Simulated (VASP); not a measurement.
# Tl2Pt (I4/mcm) in VASP: single point with r2SCAN

Aim: the single point of Tl2Pt with r2SCAN.

Everything below comes from runs of VASP 6.6.1. Logs are shortened: lines on timing, memory, paths and dates and some standing lists are left out, and cuts for length are marked.

**1. The cell of the first run**

It takes space group I4/mcm (No. 140, tetragonal). The conventional cell has a = 6.940 Å, b = 6.940 Å, c = 5.629 Å, α = 90.00°, β = 90.00°, γ = 90.00°. Tl (site symmetry m2m) has 4 Pt at 2.96 Å and 11 Tl at 3.15 to 3.69 Å within 3.9 Å. Pt (site symmetry 422) has 2 Pt at 2.81 Å and 8 Tl at 2.96 Å within 3.7 Å.

**2. Single point, r2SCAN**

Input file POSCAR:

```
Tl2Pt
1.0
   -3.4699817677      3.4699817677      2.8146935818
    3.4699817677     -3.4699817677      2.8146935818
    3.4699817677      3.4699817677     -2.8146935818
Tl Pt
4 2
Direct
    0.6605685881      0.1605685881      0.8211371762
    0.1605685881      0.3394314119      0.5000000000
    0.3394314119      0.8394314119      0.1788628238
    0.8394314119      0.6605685881      0.5000000000
    0.2500000000      0.2500000000      0.0000000000
    0.7500000000      0.7500000000      0.0000000000
```

Input file INCAR.step1:

```
SYSTEM = Tl2Pt
PREC = Accurate ; ENCUT = 520
ISMEAR = -1 ; SIGMA = 0.1
LREAL = .False. ; LASPH = .True.
NELM = 80 ; NBANDS = 45
GGA = PE ; ALGO = Normal
EDIFF = 1E-4 ; LWAVE = .True.
LCHARG = .False.
```

Input file INCAR.step2:

```
SYSTEM = Tl2Pt
PREC = Accurate ; ENCUT = 520
EDIFF = 1E-6 ; ISMEAR = -1
SIGMA = 0.1 ; LREAL = .False.
LASPH = .True. ; NELM = 80
ALGO = Normal ; ISIF = 2
LWAVE = .False. ; LCHARG = .False.
METAGGA = R2SCAN ; LMIXTAU = .True.
NBANDS = 45 ; ISTART = 1
```

Input file KPOINTS:

```
Automatic mesh
0
Gamma
  7 7 7
  0 0 0
```

Potentials or basis: VASP PAW PBE potentials, release 64 (Tl_d, Pt).

Run with:

```
$ cat potpaw_PBE.64/Tl_d/POTCAR potpaw_PBE.64/Pt/POTCAR > POTCAR
$ cp INCAR.step1 INCAR
$ mpirun -np 1 vasp_std > vasp.out
$ cp INCAR.step2 INCAR
$ mpirun -np 1 vasp_std > vasp.out
```

OUTCAR:

```text
SYSTEM = Tl2Pt
   PREC = Accurate
   ENCUT = 520
   EDIFF = 1E-6
   ISMEAR = -1
   LREAL = .False.
   LASPH = .True.
   NELM = 80
   ISIF = 2
   METAGGA = R2SCAN
   ISTART = 1

 ion  position               nearest neighbor table
   1  0.661  0.161  0.821-   5 2.96   6 2.96   5 2.96   6 2.96   3 3.15   3 3.32   3 3.32   4 3.59
                             2 3.59   2 3.59   4 3.59   4 3.69   2 3.69   2 3.69   4 3.69
   2  0.161  0.339  0.500-   6 2.96   5 2.96   5 2.96   6 2.96   4 3.15   4 3.32   4 3.32   3 3.59
                             1 3.59   1 3.59   3 3.59   1 3.69   3 3.69   1 3.69   3 3.69
   3  0.339  0.839  0.179-   5 2.96   6 2.96   5 2.96   6 2.96   1 3.15   1 3.32   1 3.32   2 3.59
                             4 3.59   4 3.59   2 3.59   2 3.69   4 3.69   4 3.69   2 3.69
   4  0.839  0.661  0.500-   5 2.96   6 2.96   6 2.96   5 2.96   2 3.15   2 3.32   2 3.32   3 3.59
                             1 3.59   1 3.59   3 3.59   1 3.69   3 3.69   3 3.69   1 3.69
   5  0.250  0.250  0.000-   6 2.81   6 2.81   1 2.96   2 2.96   3 2.96   4 2.96   2 2.96   4 2.96
                             1 2.96   3 2.96
   6  0.750  0.750  0.000-   5 2.81   5 2.81   1 2.96   3 2.96   4 2.96   3 2.96   4 2.96   1 2.96
                             2 2.96   2 2.96

  LATTYP: Found a body centered tetragonal cell.
 ALAT       =     6.9399635354
 C/A-ratio  =     0.8111551502

  Lattice vectors:

 A1 = (  -3.4699817677,   3.4699817677,   2.8146935818)
 A2 = (   3.4699817677,  -3.4699817677,   2.8146935818)
 A3 = (   3.4699817677,   3.4699817677,  -2.8146935818)

Analysis of symmetry for initial positions (statically):
=====================================================================
 Subroutine PRICEL returns:
 Original cell was already a primitive cell.

 Routine SETGRP: Setting up the symmetry group for a
 body centered tetragonal supercell.

 Subroutine GETGRP returns: Found 16 space group operations
 (whereof  8 operations were pure point group operations)
 out of a pool of 16 trial point group operations.

The static configuration has the point symmetry C_4h.
 The point group associated with its full space group is D_4h.

Analysis of symmetry for dynamics (positions and initial velocities):
=====================================================================
 Subroutine PRICEL returns:
 Original cell was already a primitive cell.

 Routine SETGRP: Setting up the symmetry group for a
 body centered tetragonal supercell.

 Subroutine GETGRP returns: Found 16 space group operations
 (whereof  8 operations were pure point group operations)
 out of a pool of 16 trial point group operations.

The dynamic configuration has the point symmetry C_4h.
 The point group associated with its full space group is D_4h.

 Subroutine INISYM returns: Found 16 space group operations
 (whereof  8 operations are pure point group operations),
 and found     1 'primitive' translations

----------------------------------------------------------------------------------------

                                     Primitive cell

  volume of cell :     135.5644

  direct lattice vectors                    reciprocal lattice vectors
    -3.469981768  3.469981768  2.814693582     0.000000000  0.144092976  0.177639230
     3.469981768 -3.469981768  2.814693582     0.144092976  0.000000000  0.177639230
     3.469981768  3.469981768 -2.814693582     0.144092976  0.144092976  0.000000000

  length of vectors
     5.657211937  5.657211937  5.657211937     0.228732336  0.228732336  0.203778241

  position of ions in fractional coordinates (direct lattice)
     0.660568588  0.160568588  0.821137176
     0.160568588  0.339431412  0.500000000
     0.339431412  0.839431412  0.178862824
     0.839431412  0.660568588  0.500000000
     0.250000000  0.250000000  0.000000000
     0.750000000  0.750000000  0.000000000

  ion indices of the primitive-cell ions
   primitive index   ion index
                 1           1
                 2           2
                 3           3
                 4           4
                 5           5
                 6           6

----------------------------------------------------------------------------------------

 KPOINTS: Automatic mesh

Automatic generation of k-mesh.
 Grid dimensions read from file:
 generate k-points for:    7    7    7

 Generating k-lattice:

  Cartesian coordinates                     Fractional coordinates (reciprocal lattice)
     0.000000000  0.020584711  0.025377033     0.142857143 -0.000000000  0.000000000
     0.020584711  0.000000000  0.025377033    -0.000000000  0.142857143  0.000000000
     0.020584711  0.020584711  0.000000000     0.000000000  0.000000000  0.142857143

  Length of vectors
     0.032676048  0.032676048  0.029111177

  Shift w.r.t. Gamma in fractional coordinates (k-lattice)
     0.000000000  0.000000000  0.000000000

 Subroutine IBZKPT returns following result:
 ===========================================

 Found     40 irreducible k-points:

 Following reciprocal coordinates:
            Coordinates               Weight
  0.000000  0.000000  0.000000      1.000000
  0.142857  0.000000  0.000000      8.000000
  0.285714  0.000000 -0.000000      8.000000
  0.428571  0.000000  0.000000      8.000000
  0.142857  0.142857  0.000000      8.000000
  0.285714  0.142857 -0.000000     16.000000
[... 16 lines left out ...]
 -0.142857  0.285714  0.142857      8.000000
 -0.428571  0.428571  0.142857      8.000000
 [... further k-points ...]
   k-points           NKPTS =     40   k-points in BZ     NKDIM =     40   number of bands    NBANDS=     45
   number of dos      NEDOS =    301   number of ions     NIONS =      6
   total plane-waves  NPLWV =  74088
   dimension x,y,z NGX =    42 NGY =   42 NGZ =   42
   dimension x,y,z NGXF=    84 NGYF=   84 NGZF=   84
   ions per type =               4   2
   NGX,Y,Z   is equivalent  to a cutoff of  12.34, 12.34, 12.34 a.u.
   NGXF,Y,Z  is equivalent  to a cutoff of  24.68, 24.68, 24.68 a.u.
 SYSTEM =  Tl2Pt
   PREC   = accura    normal or accurate (medium, high low for compatibility)
   ISTART =      1    job   : 0-new  1-cont  2-samecut
   ICHARG =      0    charge: 1-file 2-atom 10-const
   ISPIN  =      1    spin polarized calculation?
   LNONCOLLINEAR =      F non collinear calculations
   LSORBIT =      F    spin-orbit coupling
   LASPH  =      T    aspherical Exc in radial PAW
   ENCUT  =  520.0 eV  38.22 Ry    6.18 a.u.  10.52 10.52 10.52*2*pi/ulx,y,z
   NELM   =     80;   NELMIN=  2; NELMDL=  0     # of ELM steps
   EDIFF  = 0.1E-05   stopping-criterion for ELM
   LREAL  =      F    real-space projection
[... 7 lines left out ...]
   TEBEG  =    0.0;   TEEND  =   0.0 temperature during run
   PSTRESS=    0.0 pullay stress
   NELECT =      72.0000    total number of electrons
   NUPDOWN=      -1.0000    fix difference up-down
   EMIN   =  10.00;   EMAX   =-10.00  energy-range for DOS
   EFERMI =   0.00;   METHOD = LEGACY
   ISMEAR =    -1;   SIGMA  =   0.10  broadening in eV -4-tet -1-fermi 0-gaus
   EFERMI_NEDOS =   21; number of points for ismear=-14 and -15
   IALGO  =     38    algorithm
   IMIX   =      4    mixing-type and parameters
     AMIX     =   0.40;   BMIX     =  1.00
     AMIX_MAG =   1.60;   BMIX_MAG =  1.00
  volume/ion in A,a.u.               =      22.59       152.47
  Fermi-wavevector in a.u.,A,eV,Ry     =   1.325777  2.505355 23.914753  1.757685
  Thomas-Fermi vector in A             =   2.455213
   LORBIT       =      0    0 simple, 1 ext, 2 COOP (PROOUT), +10 PAW based schemes
   METAGGA = R2SCAN    functional components
   LHFCALC =     F    Hartree Fock is set to
   AEXX    =    0.0000 exact exchange contribution
   IVDW    =     0    specifies the selected vdW correction
   LEPSILON=     F    determine dielectric tensor
   LRPA    =     F    only Hartree local field effects (RPA)
 non-spin polarized calculation
  energy-cutoff  :      520.00
  volume of cell :      135.56
 maximum number of plane-waves:      3679
 NGX is ok and might be reduce to    42
   NGX = 21   NGY = 21   NGZ = 21

 number of electron      71.9999987 magnetization

 Free energy of the ion-electron system (eV)
  ---------------------------------------------------
  ext. energy  EPLUGINS =         0.00000000
  ---------------------------------------------------
  free energy    TOTEN  =      -316.39751254 eV

  energy without entropy =     -316.34205152  energy(sigma->0) =     -316.36978203

 E-fermi :   8.0850     XC(G=0): -12.0460

 val. band max:        8.0693997723   @ k =  -0.4286   0.4286   0.1429
 cond. band min:       8.0913890661   @ k =  -0.1429   0.1429   0.1429
 fundamental gap:      0.0219892939
 Fermi energy:         8.0849677236

 k-point     1 :       0.0000    0.0000    0.0000
  band No.  band energies     occupation
      1      -4.3425      2.00000
      2      -4.2304      2.00000
      3      -4.1665      2.00000
      4      -4.1665      2.00000
      5      -4.1298      2.00000
      6      -4.0946      2.00000
[... 37 lines left out ...]
     44      13.4070      0.00000
     45      14.6825      0.00000

 k-point     2 :       0.1429    0.0000    0.0000
  band No.  band energies     occupation
      1      -4.3037      2.00000
      2      -4.2657      2.00000
      3      -4.2315      2.00000
      4      -4.1848      2.00000
      5      -4.1332      2.00000
      6      -4.0893      2.00000
[... 37 lines left out ...]
     44      12.7186      0.00000
     45      14.6372      0.00000

 k-point     3 :       0.2857    0.0000   -0.0000
  band No.  band energies     occupation
      1      -4.3238      2.00000
      2      -4.2834      2.00000
      3      -4.2382      2.00000
      4      -4.1750      2.00000
      5      -4.1469      2.00000
      6      -4.0831      2.00000
[... 37 lines left out ...]
     44      14.5161      0.00000
     45      14.5501      0.00000

 k-point     4 :       0.4286    0.0000    0.0000
  band No.  band energies     occupation
      1      -4.3217      2.00000
      2      -4.2800      2.00000
      3      -4.2649      2.00000
      4      -4.2419      2.00000
      5      -4.0871      2.00000
      6      -4.0870      2.00000
[... 901 lines left out ...]
     44      13.4443      0.00000
     45      13.8097      0.00000

 k-point    23 :      -0.1429    0.2857    0.1429
  band No.  band energies     occupation
      1      -4.3179      2.00000
      2      -4.3161      2.00000
      3      -4.2410      2.00000
      4      -4.1924      2.00000
      5      -4.1227      2.00000
      6      -4.0711      2.00000
[... 37 lines left out ...]
     44      14.1298      0.00000
     45      14.5721      0.00000

 k-point    24 :      -0.4286    0.4286    0.1429
  band No.  band energies     occupation
      1      -4.3440      2.00000
      2      -4.3044      2.00000
      3      -4.2360      2.00000
      4      -4.2188      2.00000
      5      -4.1344      2.00000
      6      -4.0939      2.00000
[... 37 lines left out ...]
     44      14.4899      0.00000
     45      14.7462      0.00000

 [... further k-points ...]

------------------------ aborting loop because EDIFF is reached ----------------------------------------

  FORCE on cell =-STRESS in cart. coord.  units (eV):
  Direction    XX          YY          ZZ          XY          YZ          ZX
  --------------------------------------------------------------------------------------
  -------------------------------------------------------------------------------------
  Total        0.0847830      0.0847830      0.0957887      0.0000000      0.0000000     -0.0000000
  in kB        1.0020144      1.0020144      1.1320855      0.0000000      0.0000000     -0.0000000
  external PRESSURE =       1.0453715 kB  Pullay stress =       0.0000000 kB

 VOLUME and BASIS-vectors are now :
 -----------------------------------------------------------------------------
  energy-cutoff  :      520.00
  volume of cell :      135.56
      direct lattice vectors                 reciprocal lattice vectors
    -3.469981768  3.469981768  2.814693582     0.000000000  0.144092976  0.177639230
     3.469981768 -3.469981768  2.814693582     0.144092976  0.000000000  0.177639230
     3.469981768  3.469981768 -2.814693582     0.144092976  0.144092976  0.000000000

 POSITION                                       TOTAL-FORCE (eV/Angst)
 -----------------------------------------------------------------------------------
      1.11434      4.58432      0.00000        -0.005694     -0.005694     -0.000000
      2.35564      1.11434      0.00000         0.005694     -0.005694      0.000000
      2.35564     -1.11434      2.81469         0.005694      0.005694     -0.000000
      1.11434      2.35564      2.81469        -0.005694      0.005694      0.000000
      0.00000      0.00000      1.40735         0.000000     -0.000000     -0.000000
      0.00000      0.00000      4.22204         0.000000     -0.000000     -0.000000
 -----------------------------------------------------------------------------------
    total drift:                               -0.000000      0.000000      0.000000

  FREE ENERGIE OF THE ION-ELECTRON SYSTEM (eV)
  ---------------------------------------------------
  free  energy   TOTEN  =      -316.3975125380 eV

  energy  without entropy=     -316.3420515250  energy(sigma->0) =     -316.36978203
```

It took 6.1 min on 1 thread of Intel Xeon 6975P-C (Granite Rapids), shared host; peak memory 0.4 GiB.

What came out:

- Free energy: -316.3975 eV
- Pressure: 0.1 GPa
- Largest force: 0.008 eV/Å
- Band gap on the k mesh: zero (bands 36 and 37 overlap by 1.39 eV)

Forces on the atoms (eV/Å):
```
Tl  -0.006 -0.006  0.000
Tl   0.006 -0.006  0.000
Tl   0.006  0.006  0.000
Tl  -0.006  0.006  0.000
Pt   0.000  0.000  0.000
Pt   0.000  0.000  0.000
```

Caveat: the PAW data sets were made with another functional, which shifts forces and pressure a little; spin-orbit coupling is left out, which moves the levels of the heavy elements.

The gap in the log of VASP goes by the Fermi energy; the results here count the filled bands.